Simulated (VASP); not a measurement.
# BaAlSi (P-6m2) in VASP: notebook

The runs below take BaAlSi through single point, with PBEsol.

Everything below comes from runs of VASP 6.6.1. Logs are shortened: lines on timing, memory, paths and dates and some standing lists are left out, and cuts for length are marked.

**1. The cell of the first run**

Symmetry: P-6m2, No. 187, hexagonal system. The conventional cell has a = 4.265 Å, b = 4.265 Å, c = 5.332 Å, α = 90.00°, β = 90.00°, γ = 120.00°. Within 4.8 Å of Ba (site symmetry -6m2) lie 6 Al at 3.63 Å and 6 Si at 3.63 Å and 6 Ba at 4.26 Å. Al (site symmetry -6m2) has 3 Si at 2.46 Å within 3.3 Å. Si (site symmetry -6m2) has 3 Al at 2.46 Å within 3.3 Å.

**2. Single point, PBEsol**

Contents of INCAR:

```
SYSTEM = BaAlSi
ALGO     = Normal         ! electronic algorithm
EDIFF    = 1E-7           ! SCF threshold, eV
ENCUT    = 520            ! plane-wave cutoff, eV
GGA      = PS             ! functional
ISIF     = 2              ! what is computed and relaxed
ISMEAR   = 0              ! smearing method
LASPH    = .True.         ! aspherical terms in the spheres
LCHARG   = .False.        ! write CHGCAR
LREAL    = .False.        ! projectors in reciprocal space
LWAVE    = .False.        ! write WAVECAR
NBANDS   = 16             ! bands
NELM     = 80             ! most SCF steps
PREC     = Accurate       ! precision mode
SIGMA    = 0.1            ! smearing width, eV
```

Contents of KPOINTS:

```
k-points
0
Gamma
  9 9 7
  0 0 0
```

Contents of POSCAR:

```
BaAlSi
1.0
    4.2645339000      0.0000000000      0.0000000000
   -2.1322719000      3.6931950000      0.0000000000
    0.0000000000      0.0000000000      5.3319559229
Ba Al Si
1 1 1
Direct
    0.0000000000      0.0000000000      0.0000000000
    0.6666666667      0.3333333333      0.5000000000
    0.3333333333      0.6666666667      0.5000000000
```

Potentials or basis: VASP PAW PBE potentials, release 64 (Ba_sv, Al, Si).

Launch:

```sh
> cat potpaw_PBE.64/Ba_sv/POTCAR potpaw_PBE.64/Al/POTCAR potpaw_PBE.64/Si/POTCAR > POTCAR
> mpirun -np 1 vasp_std > vasp.out
```

OUTCAR:

```text
SYSTEM = BaAlSi
   EDIFF = 1E-7
   ENCUT = 520
   GGA = PS
   ISIF = 2
   ISMEAR = 0
   LASPH = .True.
   LREAL = .False.
   NELM = 80
   PREC = Accurate

 ion  position               nearest neighbor table
   1  0.000  0.000  0.000-   2 3.63   2 3.63   3 3.63   3 3.63   2 3.63   2 3.63   3 3.63   3 3.63
                             2 3.63   3 3.63   2 3.63   3 3.63
   2  0.667  0.333  0.500-   3 2.46   3 2.46   3 2.46   1 3.63   1 3.63   1 3.63   1 3.63   1 3.63
                             1 3.63
   3  0.333  0.667  0.500-   2 2.46   2 2.46   2 2.46   1 3.63   1 3.63   1 3.63   1 3.63   1 3.63
                             1 3.63

  LATTYP: Found a hexagonal cell.
 ALAT       =     4.2645339000
 C/A-ratio  =     1.2503021545

  Lattice vectors:

 A1 = (   4.2645339000,   0.0000000000,   0.0000000000)
 A2 = (  -2.1322719000,   3.6931950000,   0.0000000000)
 A3 = (   0.0000000000,   0.0000000000,   5.3319559229)

Analysis of symmetry for initial positions (statically):
=====================================================================
 Subroutine PRICEL returns:
 Original cell was already a primitive cell.

 Routine SETGRP: Setting up the symmetry group for a
 hexagonal supercell.

 Subroutine GETGRP returns: Found 12 space group operations
 (whereof 12 operations were pure point group operations)
 out of a pool of 24 trial point group operations.

The static configuration has the point symmetry D_3h.

Analysis of symmetry for dynamics (positions and initial velocities):
=====================================================================
 Subroutine PRICEL returns:
 Original cell was already a primitive cell.

 Routine SETGRP: Setting up the symmetry group for a
 hexagonal supercell.

 Subroutine GETGRP returns: Found 12 space group operations
 (whereof 12 operations were pure point group operations)
 out of a pool of 24 trial point group operations.

The dynamic configuration has the point symmetry D_3h.

 Subroutine INISYM returns: Found 12 space group operations
 (whereof 12 operations are pure point group operations),
 and found     1 'primitive' translations

----------------------------------------------------------------------------------------

                                     Primitive cell

  volume of cell :      83.9770

  direct lattice vectors                    reciprocal lattice vectors
     4.264533900  0.000000000  0.000000000     0.234492215  0.135384446  0.000000000
    -2.132271900  3.693195000  0.000000000     0.000000000  0.270768264  0.000000000
     0.000000000  0.000000000  5.331955923     0.000000000  0.000000000  0.187548437

  length of vectors
     4.264533900  4.264536641  5.331955923     0.270768438  0.270768264  0.187548437

  position of ions in fractional coordinates (direct lattice)
     0.000000000  0.000000000  0.000000000
     0.666666667  0.333333333  0.500000000
     0.333333333  0.666666667  0.500000000

  ion indices of the primitive-cell ions
   primitive index   ion index
                 1           1
                 2           2
                 3           3

----------------------------------------------------------------------------------------

 KPOINTS: k-points

Automatic generation of k-mesh.
 Grid dimensions read from file:
 generate k-points for:    9    9    7

 Generating k-lattice:

  Cartesian coordinates                     Fractional coordinates (reciprocal lattice)
     0.026054691  0.015042716  0.000000000     0.111111111  0.000000000  0.000000000
     0.000000000  0.030085363  0.000000000     0.000000000  0.111111111  0.000000000
     0.000000000  0.000000000  0.026792634     0.000000000  0.000000000  0.142857143

  Length of vectors
     0.030085382  0.030085363  0.026792634

  Shift w.r.t. Gamma in fractional coordinates (k-lattice)
     0.000000000  0.000000000  0.000000000

 Subroutine IBZKPT returns following result:
 ===========================================

 Found     48 irreducible k-points:

 Following reciprocal coordinates:
            Coordinates               Weight
  0.000000  0.000000  0.000000      1.000000
  0.111111  0.000000  0.000000      6.000000
  0.222222  0.000000  0.000000      6.000000
  0.333333  0.000000  0.000000      6.000000
  0.444444  0.000000  0.000000      6.000000
  0.111111  0.111111  0.000000      6.000000
[... 16 lines left out ...]
  0.333333  0.222222  0.142857     24.000000
  0.333333  0.333333  0.142857      4.000000
 [... further k-points ...]
   k-points           NKPTS =     48   k-points in BZ     NKDIM =     48   number of bands    NBANDS=     16
   number of dos      NEDOS =    301   number of ions     NIONS =      3
   total plane-waves  NPLWV =  40960
   dimension x,y,z NGX =    32 NGY =   32 NGZ =   40
   dimension x,y,z NGXF=    64 NGYF=   64 NGZF=   80
   ions per type =               1   1   1
   NGX,Y,Z   is equivalent  to a cutoff of  12.47, 12.47, 12.47 a.u.
   NGXF,Y,Z  is equivalent  to a cutoff of  24.95, 24.95, 24.94 a.u.
 SYSTEM =  BaAlSi
   PREC   = accura    normal or accurate (medium, high low for compatibility)
   ISTART =      0    job   : 0-new  1-cont  2-samecut
   ICHARG =      2    charge: 1-file 2-atom 10-const
   ISPIN  =      1    spin polarized calculation?
   LNONCOLLINEAR =      F non collinear calculations
   LSORBIT =      F    spin-orbit coupling
   LASPH  =      T    aspherical Exc in radial PAW
   ENCUT  =  520.0 eV  38.22 Ry    6.18 a.u.   7.93  7.93  9.91*2*pi/ulx,y,z
   NELM   =     80;   NELMIN=  2; NELMDL= -5     # of ELM steps
   EDIFF  = 0.1E-06   stopping-criterion for ELM
   LREAL  =      F    real-space projection
   EDIFFG = 0.1E-05   stopping-criterion for IOM
   NSW    =      0    number of steps for IOM
   IBRION =     -1    ionic relax: 0-MD 1-quasi-New 2-CG
   NFREE  =      0    steps in history (QN), initial steepest desc. (CG)
   ISIF   =      2    stress and relaxation
   ISYM   =      2    0-nonsym 1-usesym 2-fastsym
   POTIM  = 0.5000    time-step for ionic-motion
   TEBEG  =    0.0;   TEEND  =   0.0 temperature during run
   PSTRESS=    0.0 pullay stress
   NELECT =      17.0000    total number of electrons
   NUPDOWN=      -1.0000    fix difference up-down
   EMIN   =  10.00;   EMAX   =-10.00  energy-range for DOS
   EFERMI =   0.00;   METHOD = LEGACY
   ISMEAR =     0;   SIGMA  =   0.10  broadening in eV -4-tet -1-fermi 0-gaus
   EFERMI_NEDOS =   21; number of points for ismear=-14 and -15
   IALGO  =     38    algorithm
   IMIX   =      4    mixing-type and parameters
     AMIX     =   0.40;   BMIX     =  1.00
     AMIX_MAG =   1.60;   BMIX_MAG =  1.00
  volume/ion in A,a.u.               =      27.99       188.90
  Fermi-wavevector in a.u.,A,eV,Ry     =   0.961253  1.816505 12.571882  0.924007
  Thomas-Fermi vector in A             =   2.090609
   LORBIT       =      0    0 simple, 1 ext, 2 COOP (PROOUT), +10 PAW based schemes
   GGA     = PS    functional components
   LHFCALC =     F    Hartree Fock is set to
   AEXX    =    0.0000 exact exchange contribution
   IVDW    =     0    specifies the selected vdW correction
   LEPSILON=     F    determine dielectric tensor
   LRPA    =     F    only Hartree local field effects (RPA)
 non-spin polarized calculation
 Gauss-broadening in eV      SIGMA  =   0.10
  energy-cutoff  :      520.00
  volume of cell :       83.98
 maximum number of plane-waves:      2289
 NGX is ok and might be reduce to    32
   NGX = 15   NGY = 15   NGZ = 19

 number of electron      16.9999999 magnetization

 Free energy of the ion-electron system (eV)
  ---------------------------------------------------
  ext. energy  EPLUGINS =         0.00000000
  ---------------------------------------------------
  free energy    TOTEN  =       -13.14815466 eV

  energy without entropy =      -13.14091740  energy(sigma->0) =      -13.14453603

 E-fermi :   4.0941     XC(G=0):  -9.1402

 val. band max:        4.0815229484   @ k =   0.3333   0.2222   0.0000
 cond. band min:       4.1437939053   @ k =   0.2222   0.2222   0.2857
 fundamental gap:      0.0622709568
 Fermi energy:         4.0940695182

 k-point     1 :       0.0000    0.0000    0.0000
  band No.  band energies     occupation
      1     -23.7612      2.00000
      2      -9.0787      2.00000
      3      -8.7244      2.00000
      4      -8.7244      2.00000
      5      -5.1543      2.00000
      6       2.5546      2.00000
[... 8 lines left out ...]
     15       8.0976      0.00000
     16       8.0976      0.00000

 k-point     2 :       0.1111    0.0000    0.0000
  band No.  band energies     occupation
      1     -23.7550      2.00000
      2      -9.0634      2.00000
      3      -8.8100      2.00000
      4      -8.7413      2.00000
      5      -5.0136      2.00000
      6       2.2324      2.00000
[... 8 lines left out ...]
     15       7.8474      0.00000
     16       8.1999      0.00000

 k-point     3 :       0.2222    0.0000    0.0000
  band No.  band energies     occupation
      1     -23.7395      2.00000
      2      -9.0242      2.00000
      3      -9.0130      2.00000
      4      -8.7836      2.00000
      5      -4.6223      2.00000
      6       0.8835      2.00000
[... 8 lines left out ...]
     15       8.2102      0.00000
     16       9.2445      0.00000

 k-point     4 :       0.3333    0.0000    0.0000
  band No.  band energies     occupation
      1     -23.7216      2.00000
      2      -9.2246      2.00000
      3      -8.9790      2.00000
      4      -8.8308      2.00000
      5      -4.0532      2.00000
      6      -0.3658      2.00000
[... 8 lines left out ...]
     15       9.8090      0.00000
     16      10.2496      0.00000
[... 324 lines left out ...]
 k-point    22 :       0.2222    0.2222    0.1429
  band No.  band energies     occupation
      1     -23.7134      2.00000
      2      -9.2243      2.00000
      3      -8.9801      2.00000
      4      -8.9411      2.00000
      5      -3.7461      2.00000
      6      -0.5274      2.00000
[... 8 lines left out ...]
     15       9.8435      0.00000
     16      10.2709      0.00000

 k-point    23 :       0.3333    0.2222    0.1429
  band No.  band energies     occupation
      1     -23.7044      2.00000
      2      -9.2661      2.00000
      3      -9.0258      2.00000
      4      -8.9533      2.00000
      5      -3.2937      2.00000
      6      -1.1221      2.00000
[... 8 lines left out ...]
     15      10.0631      0.00000
     16      10.7120      0.00000

 k-point    24 :       0.3333    0.3333    0.1429
  band No.  band energies     occupation
      1     -23.7013      2.00000
      2      -9.1732      2.00000
      3      -9.1663      2.00000
      4      -8.9441      2.00000
      5      -3.1074      2.00000
      6      -1.2052      2.00000
[... 8 lines left out ...]
     15       9.8035      0.00000
     16      10.7987      0.00000

 [... further k-points ...]

------------------------ aborting loop because EDIFF is reached ----------------------------------------

  FORCE on cell =-STRESS in cart. coord.  units (eV):
  Direction    XX          YY          ZZ          XY          YZ          ZX
  --------------------------------------------------------------------------------------
  -------------------------------------------------------------------------------------
  Total        0.0065939      0.0065939     -1.7063238     -0.0000000      0.0000000      0.0000000
  in kB        0.1258040      0.1258040    -32.5545488     -0.0000002      0.0000000      0.0000000
  external PRESSURE =     -10.7676469 kB  Pullay stress =       0.0000000 kB

 VOLUME and BASIS-vectors are now :
 -----------------------------------------------------------------------------
  energy-cutoff  :      520.00
  volume of cell :       83.98
      direct lattice vectors                 reciprocal lattice vectors
     4.264533900  0.000000000  0.000000000     0.234492215  0.135384446  0.000000000
    -2.132271900  3.693195000  0.000000000     0.000000000  0.270768264  0.000000000
     0.000000000  0.000000000  5.331955923     0.000000000  0.000000000  0.187548437

 POSITION                                       TOTAL-FORCE (eV/Angst)
 -----------------------------------------------------------------------------------
      0.00000      0.00000      0.00000        -0.000000     -0.000000      0.000000
      2.13227      1.23106      2.66598        -0.000000     -0.000000      0.000000
     -0.00000      2.46213      2.66598         0.000000      0.000000      0.000000
 -----------------------------------------------------------------------------------
    total drift:                                0.000004      0.000000     -0.000000

  FREE ENERGIE OF THE ION-ELECTRON SYSTEM (eV)
  ---------------------------------------------------
  free  energy   TOTEN  =       -13.1481546648 eV

  energy  without entropy=      -13.1409174036  energy(sigma->0) =      -13.14453603
```

It took 22 s on 1 thread of Intel Xeon Platinum 8559C (Emerald Rapids), shared host; peak memory 0.23 GiB.

What came out:

```yaml
Free_energy: -13.1482 eV
Pressure: -1.1 GPa
Band_gap_on_the_k_mesh: zero (an odd number of electrons rules out a gap without spin polarisation)
```

Stress tensor (GPa, compression positive):
```
 0.01  0.00  0.00
 0.00  0.01  0.00
 0.00  0.00 -3.26
```

Levels at points of the mesh, in eV from the Fermi level:
| k point | band 6 | band 7 | band 8 | band 9 | band 10 | band 11 |
| --- | --- | --- | --- | --- | --- | --- |
| (0.00, 0.00, 0.00) | -1.54 | -0.97 | -0.97 | -0.54 | 1.08 | 2.75 |

Caveat: the PAW data sets were made with another functional, which shifts forces and pressure a little; spin-orbit coupling is left out, which moves the levels of the heavy elements.

**3. Single point, PBEsol**

Contents of INCAR:

```
SYSTEM = BaAlSi
ALGO = Normal ; EDIFF = 1E-6
ENCUT = 520 ; GGA = PS
ISIF = 2 ; ISMEAR = 0
LASPH = .TRUE. ; LCHARG = .FALSE.
LREAL = .FALSE. ; LWAVE = .FALSE.
NBANDS = 16 ; NELM = 60
PREC = Accurate ; SIGMA = 0.1
```

Contents of KPOINTS:

```
k-points
0
G
  9 9 7
  0 0 0
```

Contents of POSCAR:

```
BaAlSi
1.0
    4.2788926000      0.0000000000      0.0000000000
   -2.1394512667      3.7056300000      0.0000000000
    0.0000000000      0.0000000000      5.2962310256
Ba Al Si
1 1 1
Direct
    0.0000000000      0.0000000000      0.0000000000
    0.6666666667      0.3333333333      0.5000000000
    0.3333333333      0.6666666667      0.5000000000
```

Potentials or basis: VASP PAW PBE potentials, release 64 (Ba_sv, Al, Si).

Launch:

```sh
> cat potpaw_PBE.64/Ba_sv/POTCAR potpaw_PBE.64/Al/POTCAR potpaw_PBE.64/Si/POTCAR > POTCAR
> mpirun -np 1 vasp_std > vasp.out
```

Run time: 20 s. Hardware: 1 thread of Intel Xeon Platinum 8559C (Emerald Rapids), shared host; peak memory 0.24 GiB.

It converged, with:

- Free energy: -13.1583 eV
- Pressure: -1.2 GPa
- Band gap on the k mesh: zero (an odd number of electrons rules out a gap without spin polarisation)

Stress tensor (GPa, compression positive):
```
-0.38  0.00  0.00
 0.00 -0.38  0.00
 0.00  0.00 -2.88
```

Levels at points of the mesh, in eV from the Fermi level:
```
           k point  band 6  band 7  band 8  band 9  band 10  band 11
(0.00, 0.00, 0.00)   -1.50   -1.00   -1.00   -0.51     1.00     2.72
```

Caveat: the PAW data sets were made with another functional, which shifts forces and pressure a little; spin-orbit coupling is left out, which moves the levels of the heavy elements.

**4. Single point, PBEsol**

Contents of INCAR:

```
SYSTEM = BaAlSi
ALGO = Normal
EDIFF = 1E-6
ENCUT = 520
GGA = PS
ISIF = 2
ISMEAR = 0
LASPH = .True.
LCHARG = .False.
LREAL = .False.
LWAVE = .False.
NBANDS = 16
NELM = 60
PREC = Accurate
SIGMA = 0.1
```

Contents of KPOINTS:

```
k-points
0
Gamma
  9 9 7
  0 0 0
```

Contents of POSCAR:

```
BaAlSi
1.0
    4.2932513000      0.0000000000      0.0000000000
   -2.1466306333      3.7180650000      0.0000000000
    0.0000000000      0.0000000000      5.2608639724
Ba Al Si
1 1 1
Direct
    0.0000000000      0.0000000000      0.0000000000
    0.6666666667      0.3333333333      0.5000000000
    0.3333333333      0.6666666667      0.5000000000
```

Launch:

```sh
> cat potpaw_PBE.64/Ba_sv/POTCAR potpaw_PBE.64/Al/POTCAR potpaw_PBE.64/Si/POTCAR > POTCAR
> mpirun -np 1 vasp_std > vasp.out
```

Wall time 21 s (1 thread of Intel Xeon Platinum 8559C (Emerald Rapids), shared host); peak memory 0.23 GiB.

The run converged. Its results:

| Item | Value |
| --- | --- |
| Free energy | -13.1658 eV |
| Pressure | -1.3 GPa |
| Band gap on the k mesh | zero (an odd number of electrons rules out a gap without spin polarisation) |

Stress tensor (GPa, compression positive):
```
-0.76  0.00  0.00
 0.00 -0.76  0.00
 0.00  0.00 -2.51
```

Levels at points of the mesh, in eV from the Fermi level:
| k point | band 6 | band 7 | band 8 | band 9 | band 10 | band 11 |
| --- | --- | --- | --- | --- | --- | --- |
| (0.00, 0.00, 0.00) | -1.46 | -1.04 | -1.04 | -0.48 | 0.92 | 2.70 |

Caveat: the PAW data sets were made with another functional, which shifts forces and pressure a little; spin-orbit coupling is left out, which moves the levels of the heavy elements.

**5. Overview**

```csv
cell,gap on the mesh (eV),pressure (GPa)
"a = 4.265, b = 4.265, c = 5.332 Å, angles 90.0, 90.0, 120.0°, 3 atoms",none,-1.1
"a = 4.279, b = 4.279, c = 5.296 Å, angles 90.0, 90.0, 120.0°, 3 atoms",none,-1.2
"a = 4.293, b = 4.293, c = 5.261 Å, angles 90.0, 90.0, 120.0°, 3 atoms",none,-1.3
```

Alike in all rows: task single point; level PBEsol; potentials or basis VASP PAW PBE potentials, release 64 (Ba_sv, Al, Si); no spin polarisation; k mesh 9 × 9 × 7; cutoff (eV) 520; smearing gaussian 0.1 eV.

Caveats: the PAW data sets were made with another functional, which shifts forces and pressure a little; spin-orbit coupling is left out, which moves the levels of the heavy elements.

Absolute energies hang on the potentials; compare differences alone.
